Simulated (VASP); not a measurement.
# Li3Rh (P1) in VASP: single point with r2SCAN

Aim: the single point of Li3Rh with r2SCAN.

All numbers are computed with VASP 6.6.1; they aren't measurements. Logs are shortened: lines on timing, memory, paths and dates and some standing lists are left out, and cuts for length are marked.

### 1 The cell of the first run

The typed cell holds 8 atoms: a = 5.249 Å, b = 5.360 Å, c = 4.501 Å, α = 90.21°, β = 92.98°, γ = 118.45°.

### 2 Single point, r2SCAN

POSCAR reads:

```
Li3Rh
1.0
    5.2485640000      0.0000000000      0.0000000000
   -2.5538175614      4.7129483958      0.0000000000
   -0.2341656459     -0.1454954610      4.4926904882
Li Rh
6 2
Direct
    0.3544000000      0.1669000000      0.7387000000
    0.8113700000      0.1603400000      0.7340700000
    0.8158600000      0.6293700000      0.7432700000
    0.6599600000      0.8326800000      0.2562500000
    0.1860700000      0.8175500000      0.2510600000
    0.1885200000      0.3501300000      0.2510100000
    0.6589300000      0.3224800000      0.2490100000
    0.3165300000      0.6698300000      0.7486200000
```

INCAR.step1 reads:

```
SYSTEM = Li3Rh
ALGO = Normal
EDIFF = 1E-4
ENCUT = 520
GGA = PE
ISMEAR = 1
LASPH = .TRUE.
LCHARG = .FALSE.
LREAL = .FALSE.
LWAVE = .TRUE.
NBANDS = 34
NELM = 100
PREC = Accurate
SIGMA = 0.15
```

INCAR.step2 reads:

```
SYSTEM = Li3Rh
ALGO = Normal
EDIFF = 1E-6
ENCUT = 520
ISIF = 2
ISMEAR = 1
ISTART = 1
LASPH = .TRUE.
LCHARG = .FALSE.
LMIXTAU = .TRUE.
LREAL = .FALSE.
LWAVE = .FALSE.
METAGGA = R2SCAN
NBANDS = 34
NELM = 100
PREC = Accurate
SIGMA = 0.15
```

KPOINTS reads:

```
k-points
0
G
  4 4 4
  0 0 0
```

Potentials or basis: VASP PAW PBE potentials, release 64 (Li_sv, Rh_pv).

Launch:

```console
> cat potpaw_PBE.64/Li_sv/POTCAR potpaw_PBE.64/Rh_pv/POTCAR > POTCAR
> cp INCAR.step1 INCAR
> mpirun -np 1 vasp_std > vasp.out
> cp INCAR.step2 INCAR
> mpirun -np 1 vasp_std > vasp.out
```

OUTCAR:

```text
SYSTEM = Li3Rh
   EDIFF = 1E-6
   ENCUT = 520
   ISIF = 2
   ISMEAR = 1
   ISTART = 1
   LASPH = .TRUE.
   LREAL = .FALSE.
   METAGGA = R2SCAN
   NELM = 100
   PREC = Accurate

 ion  position               nearest neighbor table
   1  0.354  0.167  0.739-   2 2.42   3 2.51   8 2.58   7 2.62   7 2.69   8 2.80
   2  0.811  0.160  0.734-   1 2.42   3 2.50   7 2.58   8 2.68   8 2.75   7 2.76
   3  0.816  0.629  0.743-   2 2.50   1 2.51   8 2.53   7 2.61   8 2.73   7 2.74
   4  0.660  0.833  0.256-   5 2.45   6 2.59   7 2.63   8 2.70   7 2.73   8 2.80
   5  0.186  0.818  0.251-   4 2.45   6 2.51   8 2.55   8 2.62   7 2.66   7 2.77
   6  0.189  0.350  0.251-   5 2.51   7 2.54   4 2.59   8 2.67   7 2.71   8 2.76
   7  0.659  0.322  0.249-   6 2.54   2 2.58   3 2.61   1 2.62   4 2.63   5 2.66   1 2.69   6 2.71
                             4 2.73   3 2.74   2 2.76   5 2.77
   8  0.317  0.670  0.749-   3 2.53   5 2.55   1 2.58   5 2.62   6 2.67   2 2.68   4 2.70   3 2.73
                             2 2.75   6 2.76   1 2.80   4 2.80

  LATTYP: Found a triclinic cell.
 ALAT       =     5.4289539462
 B/A-ratio  =     0.9873721629
 C/A-ratio  =     0.8290991312
 COS(alpha) =     0.0036346402
 COS(beta)  =     0.0538837530
 COS(gamma) =     0.5267793337

  Lattice vectors:

 A1 = (  -2.6947464386,  -4.7129483958,   0.0000000000)
 A2 = (   2.5538175614,  -4.7129483958,   0.0000000000)
 A3 = (  -0.2341656459,  -0.1454954610,   4.4926904882)

Analysis of symmetry for initial positions (statically):
=====================================================================
 Subroutine PRICEL returns:
 Original cell was already a primitive cell.

 Routine SETGRP: Setting up the symmetry group for a
 triclinic supercell.

 Subroutine GETGRP returns: Found  1 space group operations
 (whereof  1 operations were pure point group operations)
 out of a pool of  2 trial point group operations.

The static configuration has the point symmetry C_1 .

Analysis of symmetry for dynamics (positions and initial velocities):
=====================================================================
 Subroutine PRICEL returns:
 Original cell was already a primitive cell.

 Routine SETGRP: Setting up the symmetry group for a
 triclinic supercell.

 Subroutine GETGRP returns: Found  1 space group operations
 (whereof  1 operations were pure point group operations)
 out of a pool of  2 trial point group operations.

The dynamic configuration has the point symmetry C_1 .

 Subroutine INISYM returns: Found  1 space group operations
 (whereof  1 operations are pure point group operations),
 and found     1 'primitive' translations

----------------------------------------------------------------------------------------

                                     Primitive cell

  volume of cell :     111.1321

  direct lattice vectors                    reciprocal lattice vectors
     5.248564000  0.000000000  0.000000000     0.190528305  0.103242066  0.013274103
    -2.553817561  4.712948396  0.000000000     0.000000000  0.212181402  0.006871480
    -0.234165646 -0.145495461  4.492690488     0.000000000  0.000000000  0.222583773

  length of vectors
     5.248564000  5.360398000  4.501141000     0.217108638  0.212292639  0.222583773

  position of ions in fractional coordinates (direct lattice)
     0.354400000  0.166900000  0.738700000
     0.811370000  0.160340000  0.734070000
     0.815860000  0.629370000  0.743270000
     0.659960000  0.832680000  0.256250000
     0.186070000  0.817550000  0.251060000
     0.188520000  0.350130000  0.251010000
     0.658930000  0.322480000  0.249010000
     0.316530000  0.669830000  0.748620000

  ion indices of the primitive-cell ions
   primitive index   ion index
                 1           1
                 2           2
                 3           3
                 4           4
                 5           5
                 6           6
                 7           7
                 8           8

----------------------------------------------------------------------------------------

 KPOINTS: k-points

Automatic generation of k-mesh.
 Grid dimensions read from file:
 generate k-points for:    4    4    4

 Generating k-lattice:

  Cartesian coordinates                     Fractional coordinates (reciprocal lattice)
     0.047632076  0.025810517  0.003318526     0.250000000  0.000000000 -0.000000000
     0.000000000  0.053045351  0.001717870     0.000000000  0.250000000  0.000000000
     0.000000000  0.000000000  0.055645943     0.000000000  0.000000000  0.250000000

  Length of vectors
     0.054277160  0.053073160  0.055645943

  Shift w.r.t. Gamma in fractional coordinates (k-lattice)
     0.000000000  0.000000000  0.000000000

 Subroutine IBZKPT returns following result:
 ===========================================

 Found     36 irreducible k-points:

 Following reciprocal coordinates:
            Coordinates               Weight
  0.000000  0.000000  0.000000      1.000000
  0.250000  0.000000  0.000000      2.000000
  0.500000  0.000000  0.000000      1.000000
  0.000000  0.250000  0.000000      2.000000
  0.250000  0.250000  0.000000      2.000000
  0.500000  0.250000  0.000000      2.000000
[... 16 lines left out ...]
  0.000000 -0.250000  0.250000      2.000000
  0.250000 -0.250000  0.250000      2.000000
 [... further k-points ...]
   k-points           NKPTS =     36   k-points in BZ     NKDIM =     36   number of bands    NBANDS=     34
   number of dos      NEDOS =    301   number of ions     NIONS =      8
   total plane-waves  NPLWV =  57600
   dimension x,y,z NGX =    40 NGY =   40 NGZ =   36
   dimension x,y,z NGXF=    80 NGYF=   80 NGZF=   72
   ions per type =               6   2
   NGX,Y,Z   is equivalent  to a cutoff of  12.67, 12.41, 13.30 a.u.
   NGXF,Y,Z  is equivalent  to a cutoff of  25.34, 24.81, 26.59 a.u.
 SYSTEM =  Li3Rh
   PREC   = accura    normal or accurate (medium, high low for compatibility)
   ISTART =      1    job   : 0-new  1-cont  2-samecut
   ICHARG =      0    charge: 1-file 2-atom 10-const
   ISPIN  =      1    spin polarized calculation?
   LNONCOLLINEAR =      F non collinear calculations
   LSORBIT =      F    spin-orbit coupling
   LASPH  =      T    aspherical Exc in radial PAW
   ENCUT  =  520.0 eV  38.22 Ry    6.18 a.u.   9.76  9.97  8.37*2*pi/ulx,y,z
   NELM   =    100;   NELMIN=  2; NELMDL=  0     # of ELM steps
   EDIFF  = 0.1E-05   stopping-criterion for ELM
   LREAL  =      F    real-space projection
   EDIFFG = 0.1E-04   stopping-criterion for IOM
   NSW    =      0    number of steps for IOM
   IBRION =     -1    ionic relax: 0-MD 1-quasi-New 2-CG
   NFREE  =      0    steps in history (QN), initial steepest desc. (CG)
   ISIF   =      2    stress and relaxation
   ISYM   =      2    0-nonsym 1-usesym 2-fastsym
   POTIM  = 0.5000    time-step for ionic-motion
   TEBEG  =    0.0;   TEEND  =   0.0 temperature during run
   PSTRESS=    0.0 pullay stress
   NELECT =      48.0000    total number of electrons
   NUPDOWN=      -1.0000    fix difference up-down
   EMIN   =  10.00;   EMAX   =-10.00  energy-range for DOS
   EFERMI =   0.00;   METHOD = LEGACY
   ISMEAR =     1;   SIGMA  =   0.15  broadening in eV -4-tet -1-fermi 0-gaus
   EFERMI_NEDOS =   21; number of points for ismear=-14 and -15
   IALGO  =     38    algorithm
   IMIX   =      4    mixing-type and parameters
     AMIX     =   0.40;   BMIX     =  1.00
     AMIX_MAG =   1.60;   BMIX_MAG =  1.00
  volume/ion in A,a.u.               =      13.89        93.74
  Fermi-wavevector in a.u.,A,eV,Ry     =   1.237491  2.338519 20.835741  1.531384
  Thomas-Fermi vector in A             =   2.372056
   LORBIT       =      0    0 simple, 1 ext, 2 COOP (PROOUT), +10 PAW based schemes
   METAGGA = R2SCAN    functional components
   LHFCALC =     F    Hartree Fock is set to
   AEXX    =    0.0000 exact exchange contribution
   IVDW    =     0    specifies the selected vdW correction
   LEPSILON=     F    determine dielectric tensor
   LRPA    =     F    only Hartree local field effects (RPA)
 non-spin polarized calculation
 Methfessel and Paxton  Order N= 1 SIGMA  =   0.15
  energy-cutoff  :      520.00
  volume of cell :      111.13
 maximum number of plane-waves:      3012
   NGX = 19   NGY = 19   NGZ = 17

 number of electron      48.0000009 magnetization

 Free energy of the ion-electron system (eV)
  ---------------------------------------------------
  ext. energy  EPLUGINS =         0.00000000
  ---------------------------------------------------
  free energy    TOTEN  =       -62.68029816 eV

  energy without entropy =      -62.68479337  energy(sigma->0) =      -62.68179656

 E-fermi :   3.5205     XC(G=0): -10.1579

 val. band max:        3.4256164526   @ k =   0.2500  -0.2500   0.2500
 cond. band min:       3.5534853370   @ k =   0.0000  -0.2500   0.2500
 fundamental gap:      0.1278688845
 Fermi energy:         3.5205264239

 k-point     1 :       0.0000    0.0000    0.0000
  band No.  band energies     occupation
      1     -43.5305      2.00000
      2     -43.4882      2.00000
      3     -43.4071      2.00000
      4     -43.3825      2.00000
      5     -43.3520      2.00000
      6     -43.3376      2.00000
[... 26 lines left out ...]
     33      11.6170      0.00000
     34      12.0683      0.00000

 k-point     2 :       0.2500    0.0000    0.0000
  band No.  band energies     occupation
      1     -43.5296      2.00000
      2     -43.4885      2.00000
      3     -43.4115      2.00000
      4     -43.3828      2.00000
      5     -43.3599      2.00000
      6     -43.3352      2.00000
[... 26 lines left out ...]
     33      11.1785      0.00000
     34      11.8481      0.00000
[... 775 lines left out ...]
     33      11.9747      0.00000
     34      12.1105      0.00000

 k-point    24 :       0.2500   -0.2500    0.2500
  band No.  band energies     occupation
      1     -43.5304      2.00000
      2     -43.4911      2.00000
      3     -43.4102      2.00000
      4     -43.3888      2.00000
      5     -43.3533      2.00000
      6     -43.3414      2.00000
[... 26 lines left out ...]
     33      11.7646      0.00000
     34      12.1720      0.00000

 [... further k-points ...]

------------------------ aborting loop because EDIFF is reached ----------------------------------------

  FORCE on cell =-STRESS in cart. coord.  units (eV):
  Direction    XX          YY          ZZ          XY          YZ          ZX
  --------------------------------------------------------------------------------------
  -------------------------------------------------------------------------------------
  Total        0.0609990     -0.9666396     -1.0728962     -0.4445488      0.1615019      0.2791650
  in kB        0.8794138    -13.9359149    -15.4678022     -6.4090018      2.3283513      4.0246852
  external PRESSURE =      -9.5081011 kB  Pullay stress =       0.0000000 kB

 VOLUME and BASIS-vectors are now :
 -----------------------------------------------------------------------------
  energy-cutoff  :      520.00
  volume of cell :      111.13
      direct lattice vectors                 reciprocal lattice vectors
     5.248564000  0.000000000  0.000000000     0.190528305  0.103242066  0.013274103
    -2.553817561  4.712948396  0.000000000     0.000000000  0.212181402  0.006871480
    -0.234165646 -0.145495461  4.492690488     0.000000000  0.000000000  0.222583773

 POSITION                                       TOTAL-FORCE (eV/Angst)
 -----------------------------------------------------------------------------------
      1.26088      0.67911      3.31875        -0.299009      0.030429      0.121418
      3.67715      0.64887      3.29795         0.196804      0.026144      0.258188
      2.50075      2.85805      3.33928        -0.122678      0.171769      0.140075
      1.27732      3.88709      1.15125         0.041868     -0.154864     -0.125605
     -1.17006      3.81654      1.12793        -0.271152      0.037204     -0.167808
      0.03651      1.61362      1.12771        -0.167076     -0.003413     -0.117086
      2.57657      1.48360      1.11872         0.290371      0.096074     -0.148595
     -0.22460      3.04795      3.36332         0.330871     -0.203344      0.039414
 -----------------------------------------------------------------------------------
    total drift:                                0.045197      0.037961     -0.017176

  FREE ENERGIE OF THE ION-ELECTRON SYSTEM (eV)
  ---------------------------------------------------
  free  energy   TOTEN  =       -62.6802981574 eV

  energy  without entropy=      -62.6847933712  energy(sigma->0) =      -62.68179656
```

Wall time 8 min (1 thread of AMD EPYC 7R13 (Zen 3), shared host); peak memory 0.27 GiB.

Results:

* Free energy: -62.6803 eV
* Largest force: 0.390 eV/Å
* Band gap on the k mesh: zero (bands 24 and 25 overlap by 0.93 eV)

Forces in eV/Å, atoms in the order of the input:
```
Li  -0.299  0.030  0.121
Li   0.197  0.026  0.258
Li  -0.123  0.172  0.140
Li   0.042 -0.155 -0.126
Li  -0.271  0.037 -0.168
Li  -0.167 -0.003 -0.117
Rh   0.290  0.096 -0.149
Rh   0.331 -0.203  0.039
```

Caveat: the cutoff is under 1.25 times the usual one of these potentials, so pressure, stress and relaxed cells hold a basis-set (Pulay) error; the PAW data sets were made with another functional, which shifts forces and pressure a little.
